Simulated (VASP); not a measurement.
# ZrPbO3 (Cmmm) in VASP: further runs

Runs on ZrPbO3. Level: r2SCAN. Tasks: single point.

Everything below comes from runs of VASP 6.6.1. Logs are shortened: lines on timing, memory, paths and dates and some standing lists are left out, and cuts for length are marked.

## Step 1: The cell of the first run

The structure is orthorhombic, space group Cmmm (No. 65). The conventional cell has a = 5.838 Å, b = 5.927 Å, c = 4.160 Å, α = 90.00°, β = 90.00°, γ = 90.00°. Within 2.8 Å of Zr (site symmetry mmm) lie 6 O at 2.08 Å. Within 3.8 Å of Pb (site symmetry mmm) lie 12 O at 2.92 to 2.96 Å and 8 Zr at 3.58 to 3.62 Å. O (site symmetry mmm) has 2 Zr at 2.08 Å within 2.8 Å. O (site symmetry 2/m) has 2 Zr at 2.08 Å within 2.8 Å.

## Step 2: Single point, r2SCAN (strain +0.0150 x Voigt [0, 0, 0, 1, 0, 0])

File POSCAR:

```
ZrPbO3
1.0
    4.1595504344      0.0000000000      0.0000000000
    0.0000000000      4.1595504344      0.0311966283
    0.0000000000      0.0311966283      4.1595504344
Zr Pb O
1 1 3
Direct
    0.0000000000      0.0000000000      0.0000000000
    0.5000000000      0.5000000000      0.5000000000
    0.5000000000      0.0000000000      0.0000000000
    0.0000000000      0.0000000000      0.5000000000
    0.0000000000      0.5000000000      0.0000000000
```

File INCAR.step1:

```
PREC     = Accurate       # precision mode
ENCUT    = 520            # plane-wave cutoff, eV
ISMEAR   = 0              # smearing method
SIGMA    = 0.05           # smearing width, eV
LREAL    = False          # projectors in reciprocal space
LASPH    = True           # aspherical terms in the spheres
NELM     = 60             # most SCF steps
NBANDS   = 30             # bands
GGA      = PE             # functional
ALGO     = Normal         # electronic algorithm
EDIFF    = 1E-4           # SCF threshold, eV
LWAVE    = True           # write WAVECAR
LCHARG   = False          # write CHGCAR
```

File INCAR.step2:

```
PREC     = Accurate       # precision mode
ENCUT    = 520            # plane-wave cutoff, eV
EDIFF    = 1E-6           # SCF threshold, eV
ISMEAR   = 0              # smearing method
SIGMA    = 0.05           # smearing width, eV
LREAL    = False          # projectors in reciprocal space
LASPH    = True           # aspherical terms in the spheres
NELM     = 60             # most SCF steps
ALGO     = Normal         # electronic algorithm
ISIF     = 2              # what is computed and relaxed
LWAVE    = False          # write WAVECAR
LCHARG   = False          # write CHGCAR
METAGGA  = R2SCAN         # meta-GGA
LMIXTAU  = True         
NBANDS   = 30             # bands
ISTART   = 1
```

File KPOINTS:

```
regular mesh
0
Gamma
  6 6 6
```

Potentials or basis: VASP PAW PBE potentials, release 64 (Zr_sv, Pb_d, O).

Run with:

```sh
$ cat potpaw_PBE.64/Zr_sv/POTCAR potpaw_PBE.64/Pb_d/POTCAR potpaw_PBE.64/O/POTCAR > POTCAR
$ cp INCAR.step1 INCAR
$ mpirun -np 1 vasp_std > vasp.out
$ cp INCAR.step2 INCAR
$ mpirun -np 1 vasp_std > vasp.out
```

OUTCAR:

```text
PREC = Accurate
   ENCUT = 520
   EDIFF = 1E-6
   ISMEAR = 0
   LREAL = False
   LASPH = True
   NELM = 60
   ISIF = 2
   METAGGA = R2SCAN
   ISTART = 1

 ion  position               nearest neighbor table
   1  0.000  0.000  0.000-   3 2.08   3 2.08   5 2.08   4 2.08   5 2.08   4 2.08   2 3.58   2 3.58
                             2 3.58   2 3.58   2 3.62   2 3.62   2 3.62   2 3.62
   2  0.500  0.500  0.500-   3 2.92   3 2.92   4 2.94   5 2.94   5 2.94   4 2.94   4 2.94   5 2.94
                             5 2.94   4 2.94   3 2.96   3 2.96   1 3.58   1 3.58   1 3.58   1 3.58
   3  0.500  0.000  0.000-   1 2.08   1 2.08   2 2.92   2 2.92   2 2.96   2 2.96
   4  0.000  0.000  0.500-   1 2.08   1 2.08   2 2.94   2 2.94   2 2.94   2 2.94
   5  0.000  0.500  0.000-   1 2.08   1 2.08   2 2.94   2 2.94   2 2.94   2 2.94

  LATTYP: Found a base centered orthorhombic cell.
 ALAT       =     5.8383739429
 B/A-ratio  =     1.0151133501
 C/A-ratio  =     0.7124501574

  Lattice vectors:

 A1 = (   0.0000000000,  -0.0311966283,  -4.1595504344)
 A2 = (   0.0000000000,   4.1595504344,   0.0311966283)
 A3 = (   4.1595504344,   0.0000000000,   0.0000000000)

Analysis of symmetry for initial positions (statically):
=====================================================================
 Subroutine PRICEL returns:
 Original cell was already a primitive cell.

 Routine SETGRP: Setting up the symmetry group for a
 base centered orthorhombic supercell.

 Subroutine GETGRP returns: Found  8 space group operations
 (whereof  8 operations were pure point group operations)
 out of a pool of  8 trial point group operations.

The static configuration has the point symmetry D_2h.

Analysis of symmetry for dynamics (positions and initial velocities):
=====================================================================
 Subroutine PRICEL returns:
 Original cell was already a primitive cell.

 Routine SETGRP: Setting up the symmetry group for a
 base centered orthorhombic supercell.

 Subroutine GETGRP returns: Found  8 space group operations
 (whereof  8 operations were pure point group operations)
 out of a pool of  8 trial point group operations.

The dynamic configuration has the point symmetry D_2h.

 Subroutine INISYM returns: Found  8 space group operations
 (whereof  8 operations are pure point group operations),
 and found     1 'primitive' translations

----------------------------------------------------------------------------------------

                                     Primitive cell

  volume of cell :      71.9639

  direct lattice vectors                    reciprocal lattice vectors
     4.159550434  0.000000000  0.000000000     0.240410596  0.000000000  0.000000000
     0.000000000  4.159550434  0.031196628     0.000000000  0.240424120 -0.001803181
     0.000000000  0.031196628  4.159550434     0.000000000 -0.001803181  0.240424120

  length of vectors
     4.159550434  4.159667420  4.159667420     0.240410596  0.240430882  0.240430882

  position of ions in fractional coordinates (direct lattice)
     0.000000000  0.000000000  0.000000000
     0.500000000  0.500000000  0.500000000
     0.500000000  0.000000000  0.000000000
     0.000000000  1.000000000  0.500000000
     0.000000000  0.500000000  1.000000000

  ion indices of the primitive-cell ions
   primitive index   ion index
                 1           1
                 2           2
                 3           3
                 4           4
                 5           5

----------------------------------------------------------------------------------------

 KPOINTS: regular mesh

Automatic generation of k-mesh.
 Grid dimensions read from file:
 generate k-points for:    6    6    6

 Generating k-lattice:

  Cartesian coordinates                     Fractional coordinates (reciprocal lattice)
     0.040068433  0.000000000  0.000000000     0.166666667  0.000000000  0.000000000
     0.000000000  0.040070687 -0.000300530     0.000000000  0.166666667 -0.000000000
     0.000000000 -0.000300530  0.040070687     0.000000000 -0.000000000  0.166666667

  Length of vectors
     0.040068433  0.040071814  0.040071814

  Shift w.r.t. Gamma in fractional coordinates (k-lattice)
     0.000000000  0.000000000  0.000000000

 Subroutine IBZKPT returns following result:
 ===========================================

 Found     52 irreducible k-points:

 Following reciprocal coordinates:
            Coordinates               Weight
  0.000000  0.000000  0.000000      1.000000
  0.166667  0.000000  0.000000      2.000000
  0.333333  0.000000  0.000000      2.000000
  0.500000  0.000000  0.000000      1.000000
  0.000000  0.166667  0.000000      4.000000
  0.166667  0.166667  0.000000      8.000000
[... 16 lines left out ...]
  0.333333  0.333333  0.166667      8.000000
  0.500000  0.333333  0.166667      4.000000
 [... further k-points ...]
   k-points           NKPTS =     52   k-points in BZ     NKDIM =     52   number of bands    NBANDS=     30
   number of dos      NEDOS =    301   number of ions     NIONS =      5
   total plane-waves  NPLWV =  32768
   dimension x,y,z NGX =    32 NGY =   32 NGZ =   32
   dimension x,y,z NGXF=    64 NGYF=   64 NGZF=   64
   ions per type =               1   1   3
   NGX,Y,Z   is equivalent  to a cutoff of  12.79, 12.79, 12.79 a.u.
   NGXF,Y,Z  is equivalent  to a cutoff of  25.58, 25.58, 25.58 a.u.
 SYSTEM =  unknown system
   PREC   = accura    normal or accurate (medium, high low for compatibility)
   ISTART =      1    job   : 0-new  1-cont  2-samecut
   ICHARG =      0    charge: 1-file 2-atom 10-const
   ISPIN  =      1    spin polarized calculation?
   LNONCOLLINEAR =      F non collinear calculations
   LSORBIT =      F    spin-orbit coupling
   LASPH  =      T    aspherical Exc in radial PAW
   ENCUT  =  520.0 eV  38.22 Ry    6.18 a.u.   7.73  7.73  7.73*2*pi/ulx,y,z
   NELM   =     60;   NELMIN=  2; NELMDL=  0     # of ELM steps
   EDIFF  = 0.1E-05   stopping-criterion for ELM
   LREAL  =      F    real-space projection
[... 7 lines left out ...]
   TEBEG  =    0.0;   TEEND  =   0.0 temperature during run
   PSTRESS=    0.0 pullay stress
   NELECT =      44.0000    total number of electrons
   NUPDOWN=      -1.0000    fix difference up-down
   EMIN   =  10.00;   EMAX   =-10.00  energy-range for DOS
   EFERMI =   0.00;   METHOD = LEGACY
   ISMEAR =     0;   SIGMA  =   0.05  broadening in eV -4-tet -1-fermi 0-gaus
   EFERMI_NEDOS =   21; number of points for ismear=-14 and -15
   IALGO  =     38    algorithm
   IMIX   =      4    mixing-type and parameters
     AMIX     =   0.40;   BMIX     =  1.00
     AMIX_MAG =   1.60;   BMIX_MAG =  1.00
  volume/ion in A,a.u.               =      14.39        97.13
  Fermi-wavevector in a.u.,A,eV,Ry     =   1.389486  2.625748 26.268374  1.930671
  Thomas-Fermi vector in A             =   2.513512
   LORBIT       =      0    0 simple, 1 ext, 2 COOP (PROOUT), +10 PAW based schemes
   METAGGA = R2SCAN    functional components
   LHFCALC =     F    Hartree Fock is set to
   AEXX    =    0.0000 exact exchange contribution
   IVDW    =     0    specifies the selected vdW correction
   LEPSILON=     F    determine dielectric tensor
   LRPA    =     F    only Hartree local field effects (RPA)
 non-spin polarized calculation
 Gauss-broadening in eV      SIGMA  =   0.05
  energy-cutoff  :      520.00
  volume of cell :       71.96
 maximum number of plane-waves:      1958
 NGX is ok and might be reduce to    32
   NGX = 15   NGY = 15   NGZ = 15

 number of electron      44.0000005 magnetization

 Free energy of the ion-electron system (eV)
  ---------------------------------------------------
  ext. energy  EPLUGINS =         0.00000000
  ---------------------------------------------------
  free energy    TOTEN  =      -110.35769902 eV

  energy without entropy =     -110.35769902  energy(sigma->0) =     -110.35769902

 E-fermi :   5.4508     XC(G=0): -11.5809

 val. band max:        5.1362506558   @ k =   0.0000   0.5000   0.5000
 cond. band min:       7.9640138998   @ k =   0.5000   0.0000   0.0000
 fundamental gap:      2.8277632440
 Fermi energy:         5.4508064476

 k-point     1 :       0.0000    0.0000    0.0000
  band No.  band energies     occupation
      1     -43.3114      2.00000
      2     -20.7763      2.00000
      3     -20.7689      2.00000
      4     -20.7610      2.00000
      5     -12.6028      2.00000
      6     -12.1858      2.00000
[... 22 lines left out ...]
     29      13.1977      0.00000
     30      13.1991      0.00000

 k-point     2 :       0.1667    0.0000    0.0000
  band No.  band energies     occupation
      1     -43.3104      2.00000
      2     -20.8533      2.00000
      3     -20.7747      2.00000
      4     -20.7593      2.00000
      5     -12.5001      2.00000
      6     -12.1548      2.00000
[... 22 lines left out ...]
     29      13.2313      0.00000
     30      14.1098      0.00000

 k-point     3 :       0.3333    0.0000    0.0000
  band No.  band energies     occupation
      1     -43.3082      2.00000
      2     -21.0129      2.00000
      3     -20.7713      2.00000
      4     -20.7560      2.00000
      5     -12.3900      2.00000
      6     -12.0921      2.00000
[... 22 lines left out ...]
     29      13.2811      0.00000
     30      15.4501      0.00000

 k-point     4 :       0.5000    0.0000    0.0000
  band No.  band energies     occupation
      1     -43.3072      2.00000
      2     -21.0886      2.00000
      3     -20.7697      2.00000
      4     -20.7543      2.00000
      5     -12.3510      2.00000
      6     -12.0571      2.00000
[... 616 lines left out ...]
     29      14.5801      0.00000
     30      16.0267      0.00000

 k-point    23 :       0.3333    0.3333    0.1667
  band No.  band energies     occupation
      1     -43.3040      2.00000
      2     -21.0045      2.00000
      3     -21.0025      2.00000
      4     -20.8414      2.00000
      5     -12.0603      2.00000
      6     -11.5066      2.00000
[... 22 lines left out ...]
     29      15.1934      0.00000
     30      16.9786      0.00000

 k-point    24 :       0.5000    0.3333    0.1667
  band No.  band energies     occupation
      1     -43.3029      2.00000
      2     -21.0787      2.00000
      3     -21.0011      2.00000
      4     -20.8395      2.00000
      5     -12.0777      2.00000
      6     -11.4729      2.00000
[... 22 lines left out ...]
     29      15.2114      0.00000
     30      17.5487      0.00000

 [... further k-points ...]
[... 5 lines left out ...]
  --------------------------------------------------------------------------------------
  -------------------------------------------------------------------------------------
  Total        0.1203967      0.1193364      0.1193364      0.0000000     -0.4692221      0.0000000
  in kB        2.6804659      2.6568606      2.6568606      0.0000000    -10.4465848      0.0000000
  external PRESSURE =       2.6647290 kB  Pullay stress =       0.0000000 kB

 VOLUME and BASIS-vectors are now :
 -----------------------------------------------------------------------------
  energy-cutoff  :      520.00
  volume of cell :       71.96
      direct lattice vectors                 reciprocal lattice vectors
     4.159550434  0.000000000  0.000000000     0.240410596  0.000000000  0.000000000
     0.000000000  4.159550434  0.031196628     0.000000000  0.240424120 -0.001803181
     0.000000000  0.031196628  4.159550434     0.000000000 -0.001803181  0.240424120

 POSITION                                       TOTAL-FORCE (eV/Angst)
 -----------------------------------------------------------------------------------
      0.00000      0.00000      0.00000         0.000000      0.000000      0.000000
      2.07978      2.09537      2.09537         0.000000     -0.000000      0.000000
      2.07978      0.00000      0.00000         0.000000     -0.000000      0.000000
      0.00000      0.01560      2.07978         0.000000      0.000000      0.000000
      0.00000      2.07978      0.01560         0.000000      0.000000     -0.000000
 -----------------------------------------------------------------------------------
    total drift:                                0.000000      0.000000     -0.000000

  FREE ENERGIE OF THE ION-ELECTRON SYSTEM (eV)
  ---------------------------------------------------
  free  energy   TOTEN  =      -110.3576990181 eV

  energy  without entropy=     -110.3576990181  energy(sigma->0) =     -110.35769902
```

Wall time 6.8 min (1 thread of Intel Xeon 8259CL, shared host); peak memory 0.26 GiB.

Results:

```yaml
Free_energy: -110.3577 eV
Pressure: 0.3 GPa
Band_gap_on_the_k_mesh: 2.83 eV (least direct gap 2.87 eV)
```

Caveat: the cell differs from its parent crystal (strain +0.0150 x Voigt [0, 0, 0, 1, 0, 0]); the PAW data sets were made with another functional, which shifts forces and pressure a little; spin-orbit coupling is left out, which moves the levels of the heavy elements. A k mesh can miss the band edges.

(Continued in part 2 of 2.)
